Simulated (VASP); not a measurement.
# ZnAg (P4mm) in VASP: further runs

The runs below take ZnAg through single point, with PBEsol.

Program: VASP 6.6.1. These are calculated values, not measurements. Logs are shortened: lines on timing, memory, paths and dates and some standing lists are left out, and cuts for length are marked.

**1. The cell of the first run**

The structure is tetragonal, space group P4mm (No. 99). The conventional cell has a = 3.156 Å, b = 3.156 Å, c = 3.156 Å, α = 90.00°, β = 90.00°, γ = 90.00°. Within 3.6 Å of Zn (site symmetry 4mm) lie 8 Ag at 2.70 to 2.76 Å and 6 Zn at 3.16 Å. Ag (site symmetry 4mm) has 8 Zn at 2.70 to 2.76 Å and 6 Ag at 3.16 Å within 3.6 Å.

**2. Single point, PBEsol**

Contents of INCAR:

```
SYSTEM = ZnAg
PREC = Accurate ; ENCUT = 500
EDIFF = 1E-6 ; ISMEAR = -1
SIGMA = 0.05 ; LREAL = .False.
LASPH = .True. ; NELM = 120
ALGO = Normal ; ISIF = 2
LWAVE = .False. ; LCHARG = .False.
GGA = PS ; NBANDS = 18
GGA_COMPAT = .False.
```

Contents of KPOINTS:

```
Automatic mesh
0
Gamma
  7 7 7
  0 0 0
```

Contents of POSCAR:

```
ZnAg
1.0
    3.1560000000      0.0000000000      0.0000000000
    0.0000000000      3.1560000000      0.0000000000
    0.0000000000      0.0000000000      3.1560000000
Zn Ag
1 1
Direct
    0.5000000000      0.5000000000      0.5000000000
    0.0000000000      0.0000000000     -0.0158428390
```

Potentials or basis: VASP PAW PBE potentials, release 64 (Zn, Ag).

Command:

```bash
$ cat potpaw_PBE.64/Zn/POTCAR potpaw_PBE.64/Ag/POTCAR > POTCAR
$ mpirun -np 1 vasp_std > vasp.out
```

OUTCAR:

```text
SYSTEM = ZnAg
   PREC = Accurate
   ENCUT = 500
   EDIFF = 1E-6
   ISMEAR = -1
   LREAL = .False.
   LASPH = .True.
   NELM = 120
   ISIF = 2
   GGA = PS

 ion  position               nearest neighbor table
   1  0.500  0.500  0.500-   2 2.70   2 2.70   2 2.70   2 2.70   2 2.76   2 2.76   2 2.76   2 2.76

   2  0.000  0.000  0.984-   1 2.70   1 2.70   1 2.70   1 2.70   1 2.76   1 2.76   1 2.76   1 2.76

  LATTYP: Found a simple cubic cell.
 ALAT       =     3.1560000000

  Lattice vectors:

 A1 = (   3.1560000000,   0.0000000000,   0.0000000000)
 A2 = (   0.0000000000,   3.1560000000,   0.0000000000)
 A3 = (   0.0000000000,   0.0000000000,   3.1560000000)

Analysis of symmetry for initial positions (statically):
=====================================================================
 Subroutine PRICEL returns:
 Original cell was already a primitive cell.

 Routine SETGRP: Setting up the symmetry group for a
 simple cubic supercell.

 Subroutine GETGRP returns: Found  8 space group operations
 (whereof  8 operations were pure point group operations)
 out of a pool of 48 trial point group operations.

The static configuration has the point symmetry C_4v.

Analysis of symmetry for dynamics (positions and initial velocities):
=====================================================================
 Subroutine PRICEL returns:
 Original cell was already a primitive cell.

 Routine SETGRP: Setting up the symmetry group for a
 simple cubic supercell.

 Subroutine GETGRP returns: Found  8 space group operations
 (whereof  8 operations were pure point group operations)
 out of a pool of 48 trial point group operations.

The dynamic configuration has the point symmetry C_4v.

 Subroutine INISYM returns: Found  8 space group operations
 (whereof  8 operations are pure point group operations),
 and found     1 'primitive' translations

----------------------------------------------------------------------------------------

                                     Primitive cell

  volume of cell :      31.4348

  direct lattice vectors                    reciprocal lattice vectors
     3.156000000  0.000000000  0.000000000     0.316856781  0.000000000  0.000000000
     0.000000000  3.156000000  0.000000000     0.000000000  0.316856781  0.000000000
     0.000000000  0.000000000  3.156000000     0.000000000  0.000000000  0.316856781
[... 74 lines left out ...]
 SYSTEM =  ZnAg
   PREC   = accura    normal or accurate (medium, high low for compatibility)
   ISTART =      0    job   : 0-new  1-cont  2-samecut
   ICHARG =      2    charge: 1-file 2-atom 10-const
   ISPIN  =      1    spin polarized calculation?
   LNONCOLLINEAR =      F non collinear calculations
   LSORBIT =      F    spin-orbit coupling
   LASPH  =      T    aspherical Exc in radial PAW
   ENCUT  =  500.0 eV  36.75 Ry    6.06 a.u.   5.75  5.75  5.75*2*pi/ulx,y,z
   NELM   =    120;   NELMIN=  2; NELMDL= -5     # of ELM steps
   EDIFF  = 0.1E-05   stopping-criterion for ELM
   LREAL  =      F    real-space projection
   EDIFFG = 0.1E-04   stopping-criterion for IOM
   NSW    =      0    number of steps for IOM
   IBRION =     -1    ionic relax: 0-MD 1-quasi-New 2-CG
   NFREE  =      0    steps in history (QN), initial steepest desc. (CG)
   ISIF   =      2    stress and relaxation
   ISYM   =      2    0-nonsym 1-usesym 2-fastsym
   POTIM  = 0.5000    time-step for ionic-motion
   TEBEG  =    0.0;   TEEND  =   0.0 temperature during run
   PSTRESS=    0.0 pullay stress
   NELECT =      23.0000    total number of electrons
   NUPDOWN=      -1.0000    fix difference up-down
   EMIN   =  10.00;   EMAX   =-10.00  energy-range for DOS
   EFERMI =   0.00;   METHOD = LEGACY
   ISMEAR =    -1;   SIGMA  =   0.05  broadening in eV -4-tet -1-fermi 0-gaus
   EFERMI_NEDOS =   21; number of points for ismear=-14 and -15
   IALGO  =     38    algorithm
   IMIX   =      4    mixing-type and parameters
     AMIX     =   0.40;   BMIX     =  1.00
     AMIX_MAG =   1.60;   BMIX_MAG =  1.00
  volume/ion in A,a.u.               =      15.72       106.07
  Fermi-wavevector in a.u.,A,eV,Ry     =   1.475187  2.787699 29.608687  2.176177
  Thomas-Fermi vector in A             =   2.589867
   LORBIT       =      0    0 simple, 1 ext, 2 COOP (PROOUT), +10 PAW based schemes
   GGA     = PS    functional components
   LHFCALC =     F    Hartree Fock is set to
   AEXX    =    0.0000 exact exchange contribution
   IVDW    =     0    specifies the selected vdW correction
   LEPSILON=     F    determine dielectric tensor
   LRPA    =     F    only Hartree local field effects (RPA)
 non-spin polarized calculation
  energy-cutoff  :      500.00
  volume of cell :       31.43
 maximum number of plane-waves:       812
 NGX is ok and might be reduce to    24
   NGX = 11   NGY = 11   NGZ = 11

 number of electron      23.0000014 magnetization

 Free energy of the ion-electron system (eV)
  ---------------------------------------------------
  ext. energy  EPLUGINS =         0.00000000
  ---------------------------------------------------
  free energy    TOTEN  =        -5.02062480 eV

  energy without entropy =       -5.01474378  energy(sigma->0) =       -5.01768429

 E-fermi :   6.2946     XC(G=0): -12.2414

 val. band max:        6.2879772810   @ k =   0.2857   0.2857   0.4286
 cond. band min:       6.6234019283   @ k =   0.0000   0.2857   0.1429
 fundamental gap:      0.3354246473
 Fermi energy:         6.2946497784

 k-point     1 :       0.0000    0.0000    0.0000
  band No.  band energies     occupation
      1      -3.3069      2.00000
      2      -1.7068      2.00000
      3      -1.7032      2.00000
      4      -1.1098      2.00000
      5      -1.1071      2.00000
      6      -1.1071      2.00000
[... 481 lines left out ...]
      5      -1.1517      2.00000
      6      -0.9458      2.00000
[... 10 lines left out ...]
     17      20.4515      0.00000
     18      20.5760      0.00000

 [... further k-points ...]
[... 5 lines left out ...]
  --------------------------------------------------------------------------------------
  -------------------------------------------------------------------------------------
  Total       -0.7461055     -0.7461055     -0.7671618      0.0000000      0.0000000     -0.0000000
  in kB      -38.0276806    -38.0276806    -39.1008853      0.0000000      0.0000000     -0.0000000
  external PRESSURE =     -38.3854155 kB  Pullay stress =       0.0000000 kB

 VOLUME and BASIS-vectors are now :
 -----------------------------------------------------------------------------
  energy-cutoff  :      500.00
  volume of cell :       31.43
      direct lattice vectors                 reciprocal lattice vectors
     3.156000000  0.000000000  0.000000000     0.316856781  0.000000000  0.000000000
     0.000000000  3.156000000  0.000000000     0.000000000  0.316856781  0.000000000
     0.000000000  0.000000000  3.156000000     0.000000000  0.000000000  0.316856781

 POSITION                                       TOTAL-FORCE (eV/Angst)
 -----------------------------------------------------------------------------------
      1.57800      1.57800      1.57800         0.000000      0.000000     -0.159373
      0.00000      0.00000      3.10600         0.000000      0.000000      0.159373
 -----------------------------------------------------------------------------------
    total drift:                                0.000000      0.000000     -0.000167

  FREE ENERGIE OF THE ION-ELECTRON SYSTEM (eV)
  ---------------------------------------------------
  free  energy   TOTEN  =        -5.0206248014 eV

  energy  without entropy=       -5.0147437775  energy(sigma->0) =       -5.01768429
```

OSZICAR:

```text
N       E                     dE             d eps       ncg     rms          rms(c)
DAV:   1     0.124125314904E+03    0.12413E+03   -0.11208E+04  1480   0.160E+03
DAV:   2    -0.954088084362E+00   -0.12508E+03   -0.11993E+03  1446   0.299E+02
DAV:   3    -0.557702360342E+01   -0.46229E+01   -0.45977E+01  1646   0.656E+01
DAV:   4    -0.561307287769E+01   -0.36049E-01   -0.36037E-01  1566   0.515E+00
DAV:   5    -0.561343039694E+01   -0.35752E-03   -0.35751E-03  1560   0.543E-01    0.672E+00
DAV:   6    -0.505141305573E+01    0.56202E+00   -0.20563E+00  1546   0.180E+01    0.421E+00
DAV:   7    -0.503120678406E+01    0.20206E-01   -0.32041E-02  1774   0.404E+00    0.237E+00
DAV:   8    -0.502068789328E+01    0.10519E-01   -0.78357E-03  1494   0.929E-01    0.155E-01
DAV:   9    -0.502061862588E+01    0.69267E-04   -0.15193E-04  2010   0.300E-01    0.470E-02
DAV:  10    -0.502062572892E+01   -0.71030E-05   -0.40772E-05  1790   0.692E-02    0.905E-03
DAV:  11    -0.502062480144E+01    0.92748E-06   -0.83360E-06  1538   0.353E-02
   1 F= -.50206248E+01 E0= -.50176843E+01  d E =-.588102E-02
```

stdout:

```text
POSCAR found type information on POSCAR ZnAg
 POSCAR found :  2 types and       2 ions
 scaLAPACK will be used
 -----------------------------------------------------------------------------
|                                                                             |
|                                                                             |
|     You enforced a specific xc type in the INCAR file but a different       |
|     I HOPE YOU KNOW WHAT YOU ARE DOING!                                     |
|                                                                             |
 -----------------------------------------------------------------------------

 LDA part: xc-table for (Slater+PW92), standard interpolation
 POSCAR, INCAR and KPOINTS ok, starting setup
 FFT: planning ... GRIDC
 FFT: planning ... GRID_SOFT
 FFT: planning ... GRID
 WAVECAR not read
 entering main loop
```

Run time: 7.6 s. Hardware: 1 thread of Intel Xeon 6975P-C (Granite Rapids), shared host; peak memory 0.15 GiB.

Results:

- Free energy: -5.0206 eV
- Pressure: -3.8 GPa
- Largest force: 0.159 eV/Å
- Band gap on the k mesh: zero (an odd number of electrons rules out a gap without spin polarisation)

Forces in eV/Å, atoms in the order of the input:
```
Zn   0.000  0.000 -0.159
Ag   0.000  0.000  0.159
```

Stress tensor (GPa, compression positive):
```
-3.80  0.00  0.00
 0.00 -3.80  0.00
 0.00  0.00 -3.91
```

Caveat: the cell stands under tension; the PAW data sets were made with another functional, which shifts forces and pressure a little.

**3. Single point, PBEsol**

Contents of INCAR:

```
SYSTEM = ZnAg
PREC = Accurate
ENCUT = 500
EDIFF = 1E-6
ISMEAR = -1
SIGMA = 0.05
LREAL = .FALSE.
LASPH = .TRUE.
NELM = 120
ALGO = Normal
ISIF = 2
LWAVE = .FALSE.
LCHARG = .FALSE.
GGA = PS
NBANDS = 18
GGA_COMPAT = .FALSE.
```

Contents of KPOINTS:

```
regular mesh
0
G
  7 7 7
  0 0 0
```

POSCAR, as its differences from that of step 2:

```diff
@@ -9,2 +9,2 @@
     0.5000000000      0.5000000000      0.5000000000
-    0.0000000000      0.0000000000     -0.0158428390
+    0.0000000000      0.0000000000      0.0158428390
```

Potentials or basis: VASP PAW PBE potentials, release 64 (Zn, Ag).

Command:

```bash
$ cat potpaw_PBE.64/Zn/POTCAR potpaw_PBE.64/Ag/POTCAR > POTCAR
$ mpirun -np 1 vasp_std > vasp.out
```

Wall time 6.6 s (1 thread of Intel Xeon 6975P-C (Granite Rapids), shared host); peak memory 0.14 GiB.

The run converged. Its results:

```yaml
Free_energy: -5.0206 eV
Pressure: -3.8 GPa
Largest_force: 0.159 eV/Å
Band_gap_on_the_k_mesh: zero (an odd number of electrons rules out a gap without spin polarisation)
```

Forces in eV/Å, atoms in the order of the input:
```
Zn   0.000  0.000  0.159
Ag   0.000  0.000 -0.159
```

Stress tensor (GPa, compression positive):
```
-3.81  0.00  0.00
 0.00 -3.81  0.00
 0.00  0.00 -3.91
```

Levels at points of the mesh, in eV from the Fermi level:
| k point | band 10 | band 11 | band 12 | band 13 | band 14 | band 15 |
| --- | --- | --- | --- | --- | --- | --- |
| (0.00, 0.00, 0.00) | -4.43 | -4.43 | 5.19 | 5.19 | 5.21 | 10.14 |

Caveat: the cell stands under tension; the PAW data sets were made with another functional, which shifts forces and pressure a little.

**4. Single point, PBEsol**

Contents of INCAR:

```
PREC = Accurate
ENCUT = 500
EDIFF = 1E-6
ISMEAR = -1
SIGMA = 0.05
LREAL = False
LASPH = True
NELM = 120
ALGO = Normal
ISIF = 2
LWAVE = False
LCHARG = False
GGA = PS
NBANDS = 18
GGA_COMPAT = False
```

Contents of KPOINTS:

```
regular mesh
0
Gamma
  7 7 7
```

POSCAR, as its differences from that of step 3:

```diff
@@ -9,2 +9,2 @@
     0.5000000000      0.5000000000      0.5000000000
-    0.0000000000      0.0000000000      0.0158428390
+    0.0000000000      0.0000000000      0.0316856781
```

Potentials or basis: VASP PAW PBE potentials, release 64 (Zn, Ag).

Command:

```bash
$ cat potpaw_PBE.64/Zn/POTCAR potpaw_PBE.64/Ag/POTCAR > POTCAR
$ mpirun -np 1 vasp_std > vasp.out
```

OUTCAR:

```text
PREC = Accurate
   ENCUT = 500
   EDIFF = 1E-6
   ISMEAR = -1
   LREAL = False
   LASPH = True
   NELM = 120
   ISIF = 2
   GGA = PS

 ion  position               nearest neighbor table
   1  0.500  0.500  0.500-   2 2.68   2 2.68   2 2.68   2 2.68   2 2.79   2 2.79   2 2.79   2 2.79

   2  0.000  0.000  0.032-   1 2.68   1 2.68   1 2.68   1 2.68   1 2.79   1 2.79   1 2.79   1 2.79

  LATTYP: Found a simple cubic cell.
 ALAT       =     3.1560000000

  Lattice vectors:

 A1 = (   3.1560000000,   0.0000000000,   0.0000000000)
 A2 = (   0.0000000000,   3.1560000000,   0.0000000000)
 A3 = (   0.0000000000,   0.0000000000,   3.1560000000)

Analysis of symmetry for initial positions (statically):
=====================================================================
 Subroutine PRICEL returns:
 Original cell was already a primitive cell.

 Routine SETGRP: Setting up the symmetry group for a
 simple cubic supercell.

 Subroutine GETGRP returns: Found  8 space group operations
[... 154 lines left out ...]

 number of electron      23.0000011 magnetization

 Free energy of the ion-electron system (eV)
  ---------------------------------------------------
  ext. energy  EPLUGINS =         0.00000000
  ---------------------------------------------------
  free energy    TOTEN  =        -5.00866172 eV

  energy without entropy =       -5.00276992  energy(sigma->0) =       -5.00571582

 E-fermi :   6.2958     XC(G=0): -12.2396

 val. band max:        6.2923873598   @ k =   0.2857   0.2857   0.4286
 cond. band min:       6.6239093955   @ k =   0.0000   0.2857   0.1429
 fundamental gap:      0.3315220358
 Fermi energy:         6.2957986975

 k-point     1 :       0.0000    0.0000    0.0000
  band No.  band energies     occupation
      1      -3.3073      2.00000
      2      -1.7148      2.00000
      3      -1.7004      2.00000
      4      -1.1171      2.00000
      5      -1.1063      2.00000
      6      -1.1063      2.00000
[... 481 lines left out ...]
      5      -1.1527      2.00000
      6      -0.9506      2.00000
[... 10 lines left out ...]
     17      20.4384      0.00000
     18      20.6112      0.00000

 [... further k-points ...]
[... 5 lines left out ...]
  --------------------------------------------------------------------------------------
  -------------------------------------------------------------------------------------
  Total       -0.6802276     -0.6802276     -0.7660724      0.0000000      0.0000000      0.0000000
  in kB      -34.6699985    -34.6699985    -39.0453594      0.0000000      0.0000000      0.0000000
  external PRESSURE =     -36.1284522 kB  Pullay stress =       0.0000000 kB

 VOLUME and BASIS-vectors are now :
 -----------------------------------------------------------------------------
  energy-cutoff  :      500.00
  volume of cell :       31.43
      direct lattice vectors                 reciprocal lattice vectors
     3.156000000  0.000000000  0.000000000     0.316856781  0.000000000  0.000000000
     0.000000000  3.156000000  0.000000000     0.000000000  0.316856781  0.000000000
     0.000000000  0.000000000  3.156000000     0.000000000  0.000000000  0.316856781

 POSITION                                       TOTAL-FORCE (eV/Angst)
 -----------------------------------------------------------------------------------
      1.57800      1.57800      1.57800        -0.000000      0.000000      0.318726
      0.00000      0.00000      0.10000         0.000000     -0.000000     -0.318726
 -----------------------------------------------------------------------------------
    total drift:                                0.000000      0.000000      0.000131

  FREE ENERGIE OF THE ION-ELECTRON SYSTEM (eV)
  ---------------------------------------------------
  free  energy   TOTEN  =        -5.0086617213 eV

  energy  without entropy=       -5.0027699164  energy(sigma->0) =       -5.00571582
```

Wall time 6.9 s (1 thread of Intel Xeon 6975P-C (Granite Rapids), shared host); peak memory 0.15 GiB.

What came out:

```
Free energy            : -5.0087 eV
Pressure               : -3.6 GPa
Largest force          : 0.319 eV/Å
Band gap on the k mesh : zero (an odd number of electrons rules out a gap without spin polarisation)
```

Forces in eV/Å, atoms in the order of the input:
```
Zn   0.000  0.000  0.319
Ag   0.000  0.000 -0.319
```

Levels at points of the mesh, in eV from the Fermi level:
```csv
k point,band 9,band 10,band 11,band 12,band 13,band 14,band 15,band 16
"(0.00, 0.00, 0.00)",-4.44,-4.44,-4.43,5.19,5.19,5.24,10.12,10.92
```

Caveat: the cell stands under tension; the PAW data sets were made with another functional, which shifts forces and pressure a little.
